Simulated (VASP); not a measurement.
# IrOs (P-6m2) in VASP: further runs

The runs below take IrOs through single point, with r2SCAN.

Program: VASP 6.6.1. These are calculated values, not measurements. Logs are shortened: lines on timing, memory, paths and dates and some standing lists are left out, and cuts for length are marked.

## (1) The cell of the first run

Symmetry: P-6m2, No. 187, hexagonal system. Conventional cell: a = 2.653 Å, b = 2.653 Å, c = 4.434 Å, α = 90.00°, β = 90.00°, γ = 120.00°. Os (site symmetry -6m2) has 6 Os at 2.65 Å and 6 Ir at 2.69 Å within 3.5 Å. Ir (site symmetry -6m2) has 6 Ir at 2.65 Å and 6 Os at 2.69 Å within 3.5 Å.

## (2) Single point, r2SCAN (biaxial strain in the a-b plane: -3.0 %)

POSCAR reads:

```
IrOs
1.0
    2.6526634408      0.0000000000      0.0000000000
   -1.3263317204      2.2972739274      0.0000000000
    0.0000000000      0.0000000000      4.4341062416
Os Ir
1 1
Direct
    0.3333333333      0.6666666667      0.0000000000
    0.6666666667      0.3333333333      0.5000000000
```

INCAR.step1 reads:

```
PREC = Accurate
ENCUT = 520
ISMEAR = 0
SIGMA = 0.1
LREAL = F
LASPH = T
NELM = 100
NBANDS = 16
GGA = PE
ALGO = Normal
EDIFF = 1E-4
LWAVE = T
LCHARG = F
```

INCAR.step2 reads:

```
PREC = Accurate
ENCUT = 520
EDIFF = 1E-6
ISMEAR = 0
SIGMA = 0.1
LREAL = F
LASPH = T
NELM = 100
ALGO = Normal
ISIF = 2
LWAVE = F
LCHARG = F
METAGGA = R2SCAN
LMIXTAU = T
NBANDS = 16
ISTART = 1
```

KPOINTS reads:

```
Automatic mesh
0
Gamma
  18 18 10
```

Potentials or basis: VASP PAW PBE potentials, release 64 (Os, Ir).

Command:

```
> cat potpaw_PBE.64/Os/POTCAR potpaw_PBE.64/Ir/POTCAR > POTCAR
> cp INCAR.step1 INCAR
> mpirun -np 1 vasp_std > vasp.out
> cp INCAR.step2 INCAR
> mpirun -np 1 vasp_std > vasp.out
```

OUTCAR:

```text
PREC = Accurate
   ENCUT = 520
   EDIFF = 1E-6
   ISMEAR = 0
   LREAL = F
   LASPH = T
   NELM = 100
   ISIF = 2
   METAGGA = R2SCAN
   ISTART = 1

 ion  position               nearest neighbor table
   1  0.333  0.667  0.000-   2 2.69   2 2.69   2 2.69   2 2.69   2 2.69   2 2.69
   2  0.667  0.333  0.500-   1 2.69   1 2.69   1 2.69   1 2.69   1 2.69   1 2.69

  LATTYP: Found a hexagonal cell.
 ALAT       =     2.6526634408
 C/A-ratio  =     1.6715675926

  Lattice vectors:

 A1 = (   2.6526634408,   0.0000000000,   0.0000000000)
 A2 = (  -1.3263317204,   2.2972739274,   0.0000000000)
 A3 = (   0.0000000000,   0.0000000000,   4.4341062416)

Analysis of symmetry for initial positions (statically):
=====================================================================
 Subroutine PRICEL returns:
 Original cell was already a primitive cell.

 Routine SETGRP: Setting up the symmetry group for a
 hexagonal supercell.

 Subroutine GETGRP returns: Found 12 space group operations
 (whereof 12 operations were pure point group operations)
 out of a pool of 24 trial point group operations.

The static configuration has the point symmetry D_3h.

Analysis of symmetry for dynamics (positions and initial velocities):
=====================================================================
 Subroutine PRICEL returns:
 Original cell was already a primitive cell.

 Routine SETGRP: Setting up the symmetry group for a
 hexagonal supercell.

 Subroutine GETGRP returns: Found 12 space group operations
 (whereof 12 operations were pure point group operations)
 out of a pool of 24 trial point group operations.

The dynamic configuration has the point symmetry D_3h.

 Subroutine INISYM returns: Found 12 space group operations
 (whereof 12 operations are pure point group operations),
 and found     1 'primitive' translations

----------------------------------------------------------------------------------------

                                     Primitive cell

  volume of cell :      27.0210

  direct lattice vectors                    reciprocal lattice vectors
     2.652663441  0.000000000  0.000000000     0.376979599  0.217649273  0.000000000
    -1.326331720  2.297273927  0.000000000     0.000000000  0.435298546  0.000000000
     0.000000000  0.000000000  4.434106242     0.000000000  0.000000000  0.225524592

  length of vectors
     2.652663441  2.652663441  4.434106242     0.435298546  0.435298546  0.225524592

  position of ions in fractional coordinates (direct lattice)
     0.333333333  0.666666667  0.000000000
     0.666666667  0.333333333  0.500000000

  ion indices of the primitive-cell ions
   primitive index   ion index
                 1           1
                 2           2

----------------------------------------------------------------------------------------

 KPOINTS: Automatic mesh

Automatic generation of k-mesh.
 Grid dimensions read from file:
 generate k-points for:   18   18   10

 Generating k-lattice:

  Cartesian coordinates                     Fractional coordinates (reciprocal lattice)
     0.020943311  0.012091626  0.000000000     0.055555556  0.000000000  0.000000000
     0.000000000  0.024183253  0.000000000     0.000000000  0.055555556  0.000000000
     0.000000000  0.000000000  0.022552459     0.000000000  0.000000000  0.100000000

  Length of vectors
     0.024183253  0.024183253  0.022552459

  Shift w.r.t. Gamma in fractional coordinates (k-lattice)
     0.000000000  0.000000000  0.000000000

 Subroutine IBZKPT returns following result:
 ===========================================

 Found    222 irreducible k-points:

 Following reciprocal coordinates:
            Coordinates               Weight
  0.000000  0.000000  0.000000      1.000000
  0.055556 -0.000000  0.000000      6.000000
  0.111111 -0.000000  0.000000      6.000000
  0.166667  0.000000  0.000000      6.000000
  0.222222  0.000000  0.000000      6.000000
  0.277778  0.000000  0.000000      6.000000
[... 16 lines left out ...]
  0.333333  0.111111  0.000000     12.000000
  0.388889  0.111111  0.000000     12.000000
 [... further k-points ...]
   k-points           NKPTS =    222   k-points in BZ     NKDIM =    222   number of bands    NBANDS=     16
   number of dos      NEDOS =    301   number of ions     NIONS =      2
   total plane-waves  NPLWV =  14400
   dimension x,y,z NGX =    20 NGY =   20 NGZ =   36
   dimension x,y,z NGXF=    40 NGYF=   40 NGZF=   72
   ions per type =               1   1
   NGX,Y,Z   is equivalent  to a cutoff of  12.53, 12.53, 13.50 a.u.
   NGXF,Y,Z  is equivalent  to a cutoff of  25.07, 25.07, 26.99 a.u.
 SYSTEM =  unknown system
   PREC   = accura    normal or accurate (medium, high low for compatibility)
   ISTART =      1    job   : 0-new  1-cont  2-samecut
   ICHARG =      0    charge: 1-file 2-atom 10-const
   ISPIN  =      1    spin polarized calculation?
   LNONCOLLINEAR =      F non collinear calculations
   LSORBIT =      F    spin-orbit coupling
   LASPH  =      T    aspherical Exc in radial PAW
   ENCUT  =  520.0 eV  38.22 Ry    6.18 a.u.   4.93  4.93  8.24*2*pi/ulx,y,z
   NELM   =    100;   NELMIN=  2; NELMDL=  0     # of ELM steps
   EDIFF  = 0.1E-05   stopping-criterion for ELM
   LREAL  =      F    real-space projection
   EDIFFG = 0.1E-04   stopping-criterion for IOM
   NSW    =      0    number of steps for IOM
   IBRION =     -1    ionic relax: 0-MD 1-quasi-New 2-CG
   NFREE  =      0    steps in history (QN), initial steepest desc. (CG)
   ISIF   =      2    stress and relaxation
   ISYM   =      2    0-nonsym 1-usesym 2-fastsym
   POTIM  = 0.5000    time-step for ionic-motion
   TEBEG  =    0.0;   TEEND  =   0.0 temperature during run
   PSTRESS=    0.0 pullay stress
   NELECT =      17.0000    total number of electrons
   NUPDOWN=      -1.0000    fix difference up-down
   EMIN   =  10.00;   EMAX   =-10.00  energy-range for DOS
   EFERMI =   0.00;   METHOD = LEGACY
   ISMEAR =     0;   SIGMA  =   0.10  broadening in eV -4-tet -1-fermi 0-gaus
   EFERMI_NEDOS =   21; number of points for ismear=-14 and -15
   IALGO  =     38    algorithm
   IMIX   =      4    mixing-type and parameters
     AMIX     =   0.40;   BMIX     =  1.00
     AMIX_MAG =   1.60;   BMIX_MAG =  1.00
  volume/ion in A,a.u.               =      13.51        91.17
  Fermi-wavevector in a.u.,A,eV,Ry     =   1.402784  2.650877 26.773583  1.967803
  Thomas-Fermi vector in A             =   2.525511
   LORBIT       =      0    0 simple, 1 ext, 2 COOP (PROOUT), +10 PAW based schemes
   METAGGA = R2SCAN    functional components
   LHFCALC =     F    Hartree Fock is set to
   AEXX    =    0.0000 exact exchange contribution
   IVDW    =     0    specifies the selected vdW correction
   LEPSILON=     F    determine dielectric tensor
   LRPA    =     F    only Hartree local field effects (RPA)
 non-spin polarized calculation
 Gauss-broadening in eV      SIGMA  =   0.10
  energy-cutoff  :      520.00
  volume of cell :       27.02
 maximum number of plane-waves:       762
 NGX is ok and might be reduce to    20
   NGX =  9   NGY =  9   NGZ = 17

 number of electron      17.0000000 magnetization

 Free energy of the ion-electron system (eV)
  ---------------------------------------------------
  ext. energy  EPLUGINS =         0.00000000
  ---------------------------------------------------
  free energy    TOTEN  =      -105.14443787 eV

  energy without entropy =     -105.13870741  energy(sigma->0) =     -105.14157264

 E-fermi :  10.6054     XC(G=0): -15.6429

 val. band max:       10.5730432172   @ k =   0.2778   0.2778   0.2000
 cond. band min:      10.6162585604   @ k =   0.5000   0.0000   0.3000
 fundamental gap:      0.0432153433
 Fermi energy:        10.6053857563

 k-point     1 :       0.0000    0.0000    0.0000
  band No.  band energies     occupation
      1      -1.5202      2.00000
      2       1.6101      2.00000
      3       6.1994      2.00000
      4       6.4475      2.00000
      5       6.4475      2.00000
      6       7.6618      2.00000
[... 8 lines left out ...]
     15      27.2620      0.00000
     16      28.9150      0.00000

 k-point     2 :       0.0556   -0.0000    0.0000
  band No.  band energies     occupation
      1      -1.3802      2.00000
      2       1.7416      2.00000
      3       6.0404      2.00000
      4       6.5651      2.00000
      5       6.5668      2.00000
      6       7.5757      2.00000
[... 8 lines left out ...]
     15      27.4708      0.00000
     16      29.1734      0.00000

 k-point     3 :       0.1111   -0.0000    0.0000
  band No.  band energies     occupation
      1      -0.9731      2.00000
      2       2.1097      2.00000
      3       5.7228      2.00000
      4       6.7478      2.00000
      5       6.9125      2.00000
      6       7.4119      2.00000
[... 8 lines left out ...]
     15      28.0279      0.00000
     16      29.8683      0.00000

 k-point     4 :       0.1667    0.0000    0.0000
  band No.  band energies     occupation
      1      -0.3399      2.00000
      2       2.6141      2.00000
      3       5.3898      2.00000
      4       6.3701      2.00000
      5       6.6685      2.00000
      6       7.4730      2.00000
[... 8 lines left out ...]
     15      28.4997      0.00000
     16      30.1950      0.00000
[... 324 lines left out ...]
 k-point    22 :       0.2778    0.1111    0.0000
  band No.  band energies     occupation
      1       2.2838      2.00000
      2       3.2401      2.00000
      3       3.8669      2.00000
      4       5.3879      2.00000
      5       6.3639      2.00000
      6       6.7457      2.00000
[... 8 lines left out ...]
     15      24.5402      0.00000
     16      26.5728      0.00000

 k-point    23 :       0.3333    0.1111    0.0000
  band No.  band energies     occupation
      1       2.6100      2.00000
      2       3.0408      2.00000
      3       3.4163      2.00000
      4       5.9318      2.00000
      5       6.2612      2.00000
      6       7.1250      2.00000
[... 8 lines left out ...]
     15      23.1194      0.00000
     16      26.0167      0.00000

 k-point    24 :       0.3889    0.1111    0.0000
  band No.  band energies     occupation
      1       2.6053      2.00000
      2       3.0120      2.00000
      3       3.1393      2.00000
      4       6.2483      2.00000
      5       6.4757      2.00000
      6       6.8493      2.00000
[... 8 lines left out ...]
     15      22.2992      0.00000
     16      25.6735      0.00000

 [... further k-points ...]
[... 5 lines left out ...]
  --------------------------------------------------------------------------------------
  -------------------------------------------------------------------------------------
  Total        5.2994971      5.2994971      0.6860687     -0.0000000      0.0000000      0.0000000
  in kB      314.2275148    314.2275148     40.6796473     -0.0000000      0.0000000      0.0000000
  external PRESSURE =     223.0448923 kB  Pullay stress =       0.0000000 kB

 VOLUME and BASIS-vectors are now :
 -----------------------------------------------------------------------------
  energy-cutoff  :      520.00
  volume of cell :       27.02
      direct lattice vectors                 reciprocal lattice vectors
     2.652663441  0.000000000  0.000000000     0.376979599  0.217649273  0.000000000
    -1.326331720  2.297273927  0.000000000     0.000000000  0.435298546  0.000000000
     0.000000000  0.000000000  4.434106242     0.000000000  0.000000000  0.225524592

 POSITION                                       TOTAL-FORCE (eV/Angst)
 -----------------------------------------------------------------------------------
     -0.00000      1.53152      0.00000         0.000000      0.000000      0.000000
      1.32633      0.76576      2.21705        -0.000000      0.000000      0.000000
 -----------------------------------------------------------------------------------
    total drift:                               -0.000000      0.000000      0.000000

  FREE ENERGIE OF THE ION-ELECTRON SYSTEM (eV)
  ---------------------------------------------------
  free  energy   TOTEN  =      -105.1444378728 eV

  energy  without entropy=     -105.1387074086  energy(sigma->0) =     -105.14157264
```

It took 4 min on 1 thread of Intel Xeon Platinum 8488C (Sapphire Rapids), shared host; peak memory 0.23 GiB.

What came out:

```
Free energy            : -105.1444 eV
Pressure               : 22.3 GPa
Band gap on the k mesh : zero (an odd number of electrons rules out a gap without spin polarisation)
```

Stress tensor (GPa, compression positive):
```
31.42  0.00  0.00
 0.00 31.42  0.00
 0.00  0.00  4.07
```

Caveat: the cell differs from its parent crystal (biaxial strain in the a-b plane: -3.0 %); the stress differs along the axes, from 4 to 31 GPa; the PAW data sets were made with another functional, which shifts forces and pressure a little; spin-orbit coupling is left out, which moves the levels of the heavy elements.

## (3) Single point, r2SCAN (biaxial strain in the a-b plane: -3.0 %, then relaxed in part)

POSCAR: that of step 2 with these lines changed.

```diff
@@ -4,3 +4,3 @@
    -1.3263317204      2.2972739274      0.0000000000
-    0.0000000000      0.0000000000      4.4341062416
+    0.0000000000      0.0000000000      4.4425434911
 Os Ir
```

INCAR.step1 reads:

```
  PREC = Accurate
  ENCUT = 520
  ISMEAR = 0
  SIGMA = 0.1
  LREAL = F
  LASPH = T
  NELM = 100
  NBANDS = 16
  GGA = PE
  ALGO = Normal
  EDIFF = 1E-4
  LWAVE = T
  LCHARG = F
```

INCAR.step2 reads:

```
  PREC = Accurate
  ENCUT = 520
  EDIFF = 1E-6
  ISMEAR = 0
  SIGMA = 0.1
  LREAL = F
  LASPH = T
  NELM = 100
  ALGO = Normal
  ISIF = 2
  LWAVE = F
  LCHARG = T
  METAGGA = R2SCAN
  LMIXTAU = T
  LELF = T
  LVHAR = T
  NBANDS = 16
  ISTART = 1
```

KPOINTS is that of step 2.

Potentials or basis: VASP PAW PBE potentials, release 64 (Os, Ir).

Command:

```
> cat potpaw_PBE.64/Os/POTCAR potpaw_PBE.64/Ir/POTCAR > POTCAR
> cp INCAR.step1 INCAR
> mpirun -np 1 vasp_std > vasp.out
> cp INCAR.step2 INCAR
> mpirun -np 1 vasp_std > vasp.out
```

Run time: 3.9 min. Hardware: 1 thread of Intel Xeon Platinum 8488C (Sapphire Rapids), shared host; peak memory 0.24 GiB.

Results (log left out):

```
Free energy            : -105.1455 eV
Pressure               : 21.4 GPa
Band gap on the k mesh : zero (an odd number of electrons rules out a gap without spin polarisation)
```

Stress tensor (GPa, compression positive):
```
30.86  0.00  0.00
 0.00 30.86  0.00
 0.00  0.00  2.50
```

Levels at points of the mesh, in eV from the Fermi level:
| k point | band 6 | band 7 | band 8 | band 9 | band 10 | band 11 |
| --- | --- | --- | --- | --- | --- | --- |
| (0.00, 0.00, 0.00) | -2.93 | -2.93 | -2.03 | -2.03 | -1.13 | 1.10 |
| (0.50, 0.00, 0.00) | -3.46 | -3.08 | 1.14 | 1.68 | 2.84 | 3.91 |
| (0.00, 0.00, 0.50) | -4.33 | -3.64 | -3.64 | -0.37 | -0.37 | 0.62 |
| (0.50, 0.00, 0.50) | -1.25 | -0.98 | -0.47 | 1.21 | 2.46 | 2.84 |

Caveat: the cell differs from its parent crystal (biaxial strain in the a-b plane: -3.0 %, then relaxed in part); the stress differs along the axes, from 3 to 31 GPa; the PAW data sets were made with another functional, which shifts forces and pressure a little; spin-orbit coupling is left out, which moves the levels of the heavy elements.

## (4) Single point, r2SCAN (biaxial strain in the a-b plane: -2.0 %)

POSCAR reads:

```
IrOs
1.0
    2.6800104866      0.0000000000      0.0000000000
   -1.3400052433      2.3209571638      0.0000000000
    0.0000000000      0.0000000000      4.4079720201
Os Ir
1 1
Direct
    0.3333333333      0.6666666667      0.0000000000
    0.6666666667      0.3333333333      0.5000000000
```

INCAR.step1 reads:

```
SYSTEM = IrOs
PREC = Accurate
ENCUT = 520
ISMEAR = 0
SIGMA = 0.1
LREAL = .False.
LASPH = .True.
NELM = 100
NBANDS = 16
GGA = PE
ALGO = Normal
EDIFF = 1E-4
LWAVE = .True.
LCHARG = .False.
```

INCAR.step2 reads:

```
SYSTEM = IrOs
PREC = Accurate
ENCUT = 520
EDIFF = 1E-6
ISMEAR = 0
SIGMA = 0.1
LREAL = .False.
LASPH = .True.
NELM = 100
ALGO = Normal
ISIF = 2
LWAVE = .False.
LCHARG = .False.
METAGGA = R2SCAN
LMIXTAU = .True.
NBANDS = 16
ISTART = 1
```

KPOINTS reads:

```
regular mesh
0
Gamma
  18 18 10
  0 0 0
```

Command:

```
> cat potpaw_PBE.64/Os/POTCAR potpaw_PBE.64/Ir/POTCAR > POTCAR
> cp INCAR.step1 INCAR
> mpirun -np 1 vasp_std > vasp.out
> cp INCAR.step2 INCAR
> mpirun -np 1 vasp_std > vasp.out
```

It took 3.3 min on 1 thread of Intel Xeon Platinum 8488C (Sapphire Rapids), shared host; peak memory 0.24 GiB.

Results (log left out):

| Quantity | Value |
| --- | --- |
| Free energy | -105.2305 eV |
| Pressure | 14.6 GPa |
| Band gap on the k mesh | zero (an odd number of electrons rules out a gap without spin polarisation) |

Stress tensor (GPa, compression positive):
```
20.29  0.00  0.00
 0.00 20.29  0.00
 0.00  0.00  3.22
```

Levels at points of the mesh, in eV from the Fermi level:
```tsv
k point	band 6	band 7	band 8	band 9	band 10	band 11
(0.00, 0.00, 0.00)	-2.89	-2.89	-2.19	-2.19	-0.93	1.02
(0.50, 0.00, 0.00)	-3.50	-2.96	0.96	1.71	2.62	3.75
(0.00, 0.00, 0.50)	-4.31	-3.69	-3.69	-0.39	-0.39	0.55
(0.50, 0.00, 0.50)	-1.35	-1.01	-0.51	1.05	2.40	2.62
```

Caveat: the cell differs from its parent crystal (biaxial strain in the a-b plane: -2.0 %); the stress differs along the axes, from 3 to 20 GPa; the PAW data sets were made with another functional, which shifts forces and pressure a little; spin-orbit coupling is left out, which moves the levels of the heavy elements.

[end of part 1 of 2]

The gap in the log of VASP goes by the Fermi energy; the results here count the filled bands.